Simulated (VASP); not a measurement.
# NaAg2 (Fd-3m) in VASP: further runs

NaAg2 is run at these levels: PBEsol; tasks: single point, relaxation of cell and atoms.

All numbers are computed with VASP 6.6.1; they aren't measurements. Logs are shortened: lines on timing, memory, paths and dates and some standing lists are left out, and cuts for length are marked.

### Step 1. The cell of the first run

It takes space group Fd-3m (No. 227, cubic). Conventional cell: a = 7.763 Å, b = 7.763 Å, c = 7.763 Å, α = 90.00°, β = 90.00°, γ = 90.00°. Within 4.2 Å of Na (site symmetry -43m) lie 12 Ag at 3.22 Å and 4 Na at 3.36 Å. Within 3.6 Å of Ag (site symmetry -3m) lie 6 Ag at 2.74 Å and 6 Na at 3.22 Å.

### Step 2. Single point, PBEsol

The input, INCAR:

```
PREC = Accurate
ENCUT = 520
EDIFF = 1E-6
ISMEAR = -1
SIGMA = 0.1
LREAL = F
LASPH = T
NELM = 100
ALGO = Normal
ISIF = 2
LWAVE = F
LCHARG = F
GGA = PS
NBANDS = 38
```

The input, KPOINTS:

```
regular mesh
0
Gamma
  5 5 5
```

The input, POSCAR:

```
NaAg2
1.0
    0.0000000000      3.8813826258      3.8813826258
    3.8813826258      0.0000000000      3.8813826258
    3.8813826258      3.8813826258      0.0000000000
Na Ag
2 4
Direct
    0.0000000000      0.0000000000      0.0000000000
    0.2500000000      0.2500000000      0.2500000000
    0.6250000000      0.6250000000      0.6250000000
    0.1250000000      0.6250000000      0.6250000000
    0.6250000000      0.6250000000      0.1250000000
    0.6250000000      0.1250000000      0.6250000000
```

Potentials or basis: VASP PAW PBE potentials, release 64 (Na_pv, Ag).

Run with:

```sh
$ cat potpaw_PBE.64/Na_pv/POTCAR potpaw_PBE.64/Ag/POTCAR > POTCAR
$ mpirun -np 1 vasp_std > vasp.out
```

OUTCAR:

```text
PREC = Accurate
   ENCUT = 520
   EDIFF = 1E-6
   ISMEAR = -1
   LREAL = F
   LASPH = T
   NELM = 100
   ISIF = 2
   GGA = PS

 ion  position               nearest neighbor table
   1  0.000  0.000  0.000-
   2  0.250  0.250  0.250-
   3  0.625  0.625  0.625-   4 2.74   5 2.74   6 2.74   5 2.74   6 2.74   4 2.74
   4  0.125  0.625  0.625-   3 2.74   5 2.74   6 2.74   3 2.74   5 2.74   6 2.74
   5  0.625  0.625  0.125-   3 2.74   3 2.74   4 2.74   6 2.74   6 2.74   4 2.74
   6  0.625  0.125  0.625-   3 2.74   5 2.74   3 2.74   4 2.74   5 2.74   4 2.74

  LATTYP: Found a face centered cubic cell.
 ALAT       =     7.7627652516

  Lattice vectors:

 A1 = (   0.0000000000,   3.8813826258,   3.8813826258)
 A2 = (   3.8813826258,   0.0000000000,   3.8813826258)
 A3 = (   3.8813826258,   3.8813826258,   0.0000000000)

Analysis of symmetry for initial positions (statically):
=====================================================================
 Subroutine PRICEL returns:
 Original cell was already a primitive cell.

 Routine SETGRP: Setting up the symmetry group for a
 face centered cubic supercell.

 Subroutine GETGRP returns: Found 48 space group operations
 (whereof 24 operations were pure point group operations)
 out of a pool of 48 trial point group operations.

The static configuration has the point symmetry T_d .
 The point group associated with its full space group is O_h .

Analysis of symmetry for dynamics (positions and initial velocities):
=====================================================================
 Subroutine PRICEL returns:
 Original cell was already a primitive cell.

 Routine SETGRP: Setting up the symmetry group for a
 face centered cubic supercell.

 Subroutine GETGRP returns: Found 48 space group operations
 (whereof 24 operations were pure point group operations)
 out of a pool of 48 trial point group operations.

The dynamic configuration has the point symmetry T_d .
 The point group associated with its full space group is O_h .

 Subroutine INISYM returns: Found 48 space group operations
 (whereof 24 operations are pure point group operations),
 and found     1 'primitive' translations

----------------------------------------------------------------------------------------

                                     Primitive cell

[... 75 lines left out ...]
   ISTART =      0    job   : 0-new  1-cont  2-samecut
   ICHARG =      2    charge: 1-file 2-atom 10-const
   ISPIN  =      1    spin polarized calculation?
   LNONCOLLINEAR =      F non collinear calculations
   LSORBIT =      F    spin-orbit coupling
   LASPH  =      T    aspherical Exc in radial PAW
   ENCUT  =  520.0 eV  38.22 Ry    6.18 a.u.  10.21 10.21 10.21*2*pi/ulx,y,z
   NELM   =    100;   NELMIN=  2; NELMDL= -5     # of ELM steps
   EDIFF  = 0.1E-05   stopping-criterion for ELM
   LREAL  =      F    real-space projection
[... 7 lines left out ...]
   TEBEG  =    0.0;   TEEND  =   0.0 temperature during run
   PSTRESS=    0.0 pullay stress
   NELECT =      58.0000    total number of electrons
   NUPDOWN=      -1.0000    fix difference up-down
   EMIN   =  10.00;   EMAX   =-10.00  energy-range for DOS
   EFERMI =   0.00;   METHOD = LEGACY
   ISMEAR =    -1;   SIGMA  =   0.10  broadening in eV -4-tet -1-fermi 0-gaus
   EFERMI_NEDOS =   21; number of points for ismear=-14 and -15
   IALGO  =     38    algorithm
   IMIX   =      4    mixing-type and parameters
     AMIX     =   0.40;   BMIX     =  1.00
     AMIX_MAG =   1.60;   BMIX_MAG =  1.00
  volume/ion in A,a.u.               =      19.49       131.53
  Fermi-wavevector in a.u.,A,eV,Ry     =   1.295849  2.448799 22.847235  1.679224
  Thomas-Fermi vector in A             =   2.427343
   LORBIT       =      0    0 simple, 1 ext, 2 COOP (PROOUT), +10 PAW based schemes
   GGA     = PS    functional components
   LHFCALC =     F    Hartree Fock is set to
   AEXX    =    0.0000 exact exchange contribution
   IVDW    =     0    specifies the selected vdW correction
   LEPSILON=     F    determine dielectric tensor
   LRPA    =     F    only Hartree local field effects (RPA)
 non-spin polarized calculation
  energy-cutoff  :      520.00
  volume of cell :      116.95
 maximum number of plane-waves:      3170
 NGX is ok and might be reduce to    42
   NGX = 21   NGY = 21   NGZ = 21

 number of electron      58.0000017 magnetization

 Free energy of the ion-electron system (eV)
  ---------------------------------------------------
  ext. energy  EPLUGINS =         0.00000000
  ---------------------------------------------------
  free energy    TOTEN  =       -16.45488531 eV

  energy without entropy =      -16.42763893  energy(sigma->0) =      -16.44126212

 E-fermi :   5.5669     XC(G=0): -10.4575

 val. band max:        4.8997289601   @ k =   0.4000   0.2000   0.0000
 cond. band min:       5.6484981690   @ k =   0.4000   0.4000   0.0000
 fundamental gap:      0.7487692089
 Fermi energy:         5.5669354271

 k-point     1 :       0.0000    0.0000    0.0000
  band No.  band energies     occupation
      1     -18.5735      2.00000
      2     -18.5735      2.00000
      3     -18.5735      2.00000
      4     -18.5433      2.00000
      5     -18.5433      2.00000
      6     -18.5433      2.00000
[... 399 lines left out ...]
     37      13.3488      0.00000
     38      13.4945      0.00000

------------------------ aborting loop because EDIFF is reached ----------------------------------------

  FORCE on cell =-STRESS in cart. coord.  units (eV):
  Direction    XX          YY          ZZ          XY          YZ          ZX
  --------------------------------------------------------------------------------------
  -------------------------------------------------------------------------------------
  Total        1.3999756      1.3999756      1.3999756     -0.0000000      0.0000000      0.0000000
  in kB       19.1796940     19.1796940     19.1796940     -0.0000000      0.0000000      0.0000000
  external PRESSURE =      19.1796940 kB  Pullay stress =       0.0000000 kB

 VOLUME and BASIS-vectors are now :
 -----------------------------------------------------------------------------
  energy-cutoff  :      520.00
  volume of cell :      116.95
      direct lattice vectors                 reciprocal lattice vectors
     0.000000000  3.881382626  3.881382626    -0.128820075  0.128820075  0.128820075
     3.881382626  0.000000000  3.881382626     0.128820075 -0.128820075  0.128820075
     3.881382626  3.881382626  0.000000000     0.128820075  0.128820075 -0.128820075

 POSITION                                       TOTAL-FORCE (eV/Angst)
 -----------------------------------------------------------------------------------
      0.00000      0.00000      0.00000         0.000000      0.000000     -0.000000
      1.94069      1.94069      1.94069        -0.000000     -0.000000      0.000000
      4.85173      4.85173      4.85173        -0.000000     -0.000000      0.000000
      4.85173      2.91104      2.91104        -0.000000     -0.000000     -0.000000
      2.91104      2.91104      4.85173        -0.000000     -0.000000     -0.000000
      2.91104      4.85173      2.91104        -0.000000     -0.000000      0.000000
 -----------------------------------------------------------------------------------
    total drift:                                0.000000      0.000000      0.000000

  FREE ENERGIE OF THE ION-ELECTRON SYSTEM (eV)
  ---------------------------------------------------
  free  energy   TOTEN  =       -16.4548853114 eV

  energy  without entropy=      -16.4276389301  energy(sigma->0) =      -16.44126212
```

OSZICAR:

```text
N       E                     dE             d eps       ncg     rms          rms(c)
DAV:   1     0.520133288318E+03    0.52013E+03   -0.28895E+04   774   0.168E+03
DAV:   2     0.152018103218E+02   -0.50493E+03   -0.48298E+03   768   0.441E+02
DAV:   3    -0.173573723292E+02   -0.32559E+02   -0.31939E+02   826   0.115E+02
DAV:   4    -0.179972021306E+02   -0.63983E+00   -0.63883E+00   856   0.164E+01
DAV:   5    -0.180100361574E+02   -0.12834E-01   -0.12833E-01   882   0.231E+00    0.102E+01
DAV:   6    -0.165357999988E+02    0.14742E+01   -0.61267E+00   844   0.165E+01    0.582E+00
DAV:   7    -0.164831088452E+02    0.52691E-01   -0.10869E-01   826   0.234E+00    0.320E+00
DAV:   8    -0.164550932077E+02    0.28016E-01   -0.23637E-02   860   0.845E-01    0.193E-01
DAV:   9    -0.164549209019E+02    0.17231E-03   -0.92218E-04   832   0.218E-01    0.863E-02
DAV:  10    -0.164548864729E+02    0.34429E-04   -0.21463E-04   826   0.107E-01    0.134E-02
DAV:  11    -0.164548852881E+02    0.11848E-05   -0.87903E-06   926   0.257E-02    0.528E-03
DAV:  12    -0.164548853114E+02   -0.23282E-07   -0.12558E-06   592   0.913E-03
   1 F= -.16454885E+02 E0= -.16441262E+02  d E =-.272464E-01
```

It took 23 s on 1 thread of Intel Xeon 6975P-C (Granite Rapids), shared host; peak memory 0.26 GiB.

What came out:

| Property | Result |
| --- | --- |
| Free energy | -16.4549 eV |
| Pressure | 1.9 GPa |
| Band gap on the k mesh | zero (bands 29 and 30 overlap by 1.77 eV) |

Levels at points of the mesh, in eV from the Fermi level:
```csv
k point,band 26,band 27,band 28,band 29,band 30,band 31
"(0.00, 0.00, 0.00)",-2.90,-2.90,0.28,0.96,0.96,0.96
```

Caveat: the PAW data sets were made with another functional, which shifts forces and pressure a little.

### Step 3. Single point, PBEsol

This run uses another cell than the first one, of 20.12 Å³/atom.

The input, INCAR:

```
PREC     = Accurate       # precision mode
ENCUT    = 520            # plane-wave cutoff, eV
EDIFF    = 1E-7           # SCF threshold, eV
ISMEAR   = -1             # smearing method
SIGMA    = 0.1            # smearing width, eV
LREAL    = F              # projectors in reciprocal space
LASPH    = T              # aspherical terms in the spheres
NELM     = 60             # most SCF steps
ALGO     = Normal         # electronic algorithm
ISIF     = 2              # what is computed and relaxed
LWAVE    = F              # write WAVECAR
LCHARG   = F              # write CHGCAR
GGA      = PS             # functional
NBANDS   = 38             # bands
```

The input, KPOINTS:

```
Automatic mesh
0
Gamma
  5 5 5
```

Edit POSCAR of step 2 so:

```diff
@@ -2,5 +2,5 @@
 1.0
-    0.0000000000      3.8813826258      3.8813826258
-    3.8813826258      0.0000000000      3.8813826258
-    3.8813826258      3.8813826258      0.0000000000
+    0.0000000000      3.9226480378      3.9226480378
+    3.9226480378      0.0000000000      3.9226480378
+    3.9226480378      3.9226480378      0.0000000000
 Na Ag
```

Potentials or basis: VASP PAW PBE potentials, release 64 (Na_pv, Ag).

Run with:

```sh
$ cat potpaw_PBE.64/Na_pv/POTCAR potpaw_PBE.64/Ag/POTCAR > POTCAR
$ mpirun -np 1 vasp_std > vasp.out
```

Wall time 27 s (1 thread of Intel Xeon 6975P-C (Granite Rapids), shared host); peak memory 0.26 GiB.

The run converged. Its results:

```yaml
Free_energy: -16.4772 eV
Pressure: -0.1 GPa
Band_gap_on_the_k_mesh: zero (bands 29 and 30 overlap by 1.78 eV)
```

Levels at points of the mesh, in eV from the Fermi level:
| k point | band 24 | band 25 | band 26 | band 27 | band 28 | band 29 | band 30 | band 31 | band 32 | band 33 |
| --- | --- | --- | --- | --- | --- | --- | --- | --- | --- | --- |
| (0.00, 0.00, 0.00) | -3.84 | -2.89 | -2.89 | -2.89 | 0.32 | 1.01 | 1.01 | 1.01 | 3.16 | 3.16 |

Caveat: the PAW data sets were made with another functional, which shifts forces and pressure a little.

### Step 4. Single point, PBEsol

This run uses another cell than the first one, of 20.89 Å³/atom.

The input, INCAR:

```
SYSTEM = NaAg2
  PREC = Accurate
  ENCUT = 520
  EDIFF = 1E-7
  ISMEAR = -1
  SIGMA = 0.1
  LREAL = .False.
  LASPH = .True.
  NELM = 80
  ALGO = Normal
  ISIF = 2
  LWAVE = .False.
  LCHARG = .False.
  GGA = PS
  NBANDS = 38
```

The input, KPOINTS:

```
Automatic mesh
0
Gamma
  5 5 5
  0 0 0
```

Edit POSCAR of step 3 so:

```diff
@@ -2,5 +2,5 @@
 1.0
-    0.0000000000      3.9226480378      3.9226480378
-    3.9226480378      0.0000000000      3.9226480378
-    3.9226480378      3.9226480378      0.0000000000
+    0.0000000000      3.9722769280      3.9722769280
+    3.9722769280      0.0000000000      3.9722769280
+    3.9722769280      3.9722769280      0.0000000000
 Na Ag
```

Potentials or basis: VASP PAW PBE potentials, release 64 (Na_pv, Ag).

Run with:

```sh
$ cat potpaw_PBE.64/Na_pv/POTCAR potpaw_PBE.64/Ag/POTCAR > POTCAR
$ mpirun -np 1 vasp_std > vasp.out
```

OUTCAR:

```text
SYSTEM = NaAg2
   PREC = Accurate
   ENCUT = 520
   EDIFF = 1E-7
   ISMEAR = -1
   LREAL = .False.
   LASPH = .True.
   NELM = 80
   ISIF = 2
   GGA = PS

 ion  position               nearest neighbor table
   1  0.000  0.000  0.000-
   2  0.250  0.250  0.250-
   3  0.625  0.625  0.625-   4 2.81   5 2.81   6 2.81   5 2.81   6 2.81   4 2.81
   4  0.125  0.625  0.625-   3 2.81   5 2.81   6 2.81   3 2.81   5 2.81   6 2.81
[... 602 lines left out ...]
  --------------------------------------------------------------------------------------
  -------------------------------------------------------------------------------------
  Total       -1.6100183     -1.6100183     -1.6100183      0.0000000      0.0000000     -0.0000000
  in kB      -20.5775117    -20.5775117    -20.5775117      0.0000000      0.0000000     -0.0000000
  external PRESSURE =     -20.5775117 kB  Pullay stress =       0.0000000 kB

 VOLUME and BASIS-vectors are now :
 -----------------------------------------------------------------------------
  energy-cutoff  :      520.00
  volume of cell :      125.36
      direct lattice vectors                 reciprocal lattice vectors
     0.000000000  3.972276928  3.972276928    -0.125872392  0.125872392  0.125872392
     3.972276928  0.000000000  3.972276928     0.125872392 -0.125872392  0.125872392
     3.972276928  3.972276928  0.000000000     0.125872392  0.125872392 -0.125872392

 POSITION                                       TOTAL-FORCE (eV/Angst)
 -----------------------------------------------------------------------------------
      0.00000      0.00000      0.00000         0.000000      0.000000      0.000000
      1.98614      1.98614      1.98614        -0.000000     -0.000000     -0.000000
      4.96535      4.96535      4.96535        -0.000000     -0.000000      0.000000
      4.96535      2.97921      2.97921        -0.000000     -0.000000      0.000000
      2.97921      2.97921      4.96535        -0.000000     -0.000000      0.000000
      2.97921      4.96535      2.97921        -0.000000     -0.000000      0.000000
 -----------------------------------------------------------------------------------
    total drift:                                0.000000      0.000000      0.000000

  FREE ENERGIE OF THE ION-ELECTRON SYSTEM (eV)
  ---------------------------------------------------
  free  energy   TOTEN  =       -16.4467147026 eV

  energy  without entropy=      -16.4199816250  energy(sigma->0) =      -16.43334816
```

OSZICAR:

```text
N       E                     dE             d eps       ncg     rms          rms(c)
DAV:   1     0.498544908423E+03    0.49854E+03   -0.28501E+04   760   0.164E+03
DAV:   2     0.114003957498E+02   -0.48714E+03   -0.46636E+03   760   0.423E+02
DAV:   3    -0.172990095363E+02   -0.28699E+02   -0.28149E+02   802   0.108E+02
DAV:   4    -0.178393295021E+02   -0.54032E+00   -0.53946E+00   874   0.149E+01
DAV:   5    -0.178511051536E+02   -0.11776E-01   -0.11775E-01   930   0.219E+00    0.899E+00
DAV:   6    -0.165168046085E+02    0.13343E+01   -0.57552E+00   838   0.158E+01    0.512E+00
DAV:   7    -0.164717843268E+02    0.45020E-01   -0.10342E-01   814   0.223E+00    0.283E+00
DAV:   8    -0.164468988294E+02    0.24885E-01   -0.25143E-02   880   0.832E-01    0.186E-01
DAV:   9    -0.164467474025E+02    0.15143E-03   -0.95780E-04   808   0.219E-01    0.854E-02
DAV:  10    -0.164467170911E+02    0.30311E-04   -0.21091E-04   844   0.106E-01    0.152E-02
DAV:  11    -0.164467152027E+02    0.18884E-05   -0.92263E-06   926   0.263E-02    0.589E-03
DAV:  12    -0.164467150536E+02    0.14909E-06   -0.16265E-06   954   0.941E-03    0.316E-03
DAV:  13    -0.164467147126E+02    0.34097E-06   -0.72291E-08   494   0.169E-03    0.319E-04
DAV:  14    -0.164467147026E+02    0.99744E-08   -0.16589E-08   488   0.127E-03
   1 F= -.16446715E+02 E0= -.16433348E+02  d E =-.267331E-01
```

stdout:

```text
POSCAR found type information on POSCAR NaAg
 POSCAR found :  2 types and       6 ions
 scaLAPACK will be used
 -----------------------------------------------------------------------------
|                                                                             |
|                                                                             |
|     You enforced a specific xc type in the INCAR file but a different       |
|     I HOPE YOU KNOW WHAT YOU ARE DOING!                                     |
|                                                                             |
 -----------------------------------------------------------------------------

 LDA part: xc-table for (Slater+PW92), standard interpolation
 POSCAR, INCAR and KPOINTS ok, starting setup
 FFT: planning ... GRIDC
 FFT: planning ... GRID_SOFT
 FFT: planning ... GRID
 WAVECAR not read
 entering main loop
```

It took 27 s on 1 thread of Intel Xeon 6975P-C (Granite Rapids), shared host; peak memory 0.26 GiB.

What came out:

```yaml
Free_energy: -16.4467 eV
Pressure: -2.1 GPa
Band_gap_on_the_k_mesh: zero (bands 29 and 30 overlap by 1.79 eV)
```

Caveat: the PAW data sets were made with another functional, which shifts forces and pressure a little.

(Continued in part 2 of 2.)
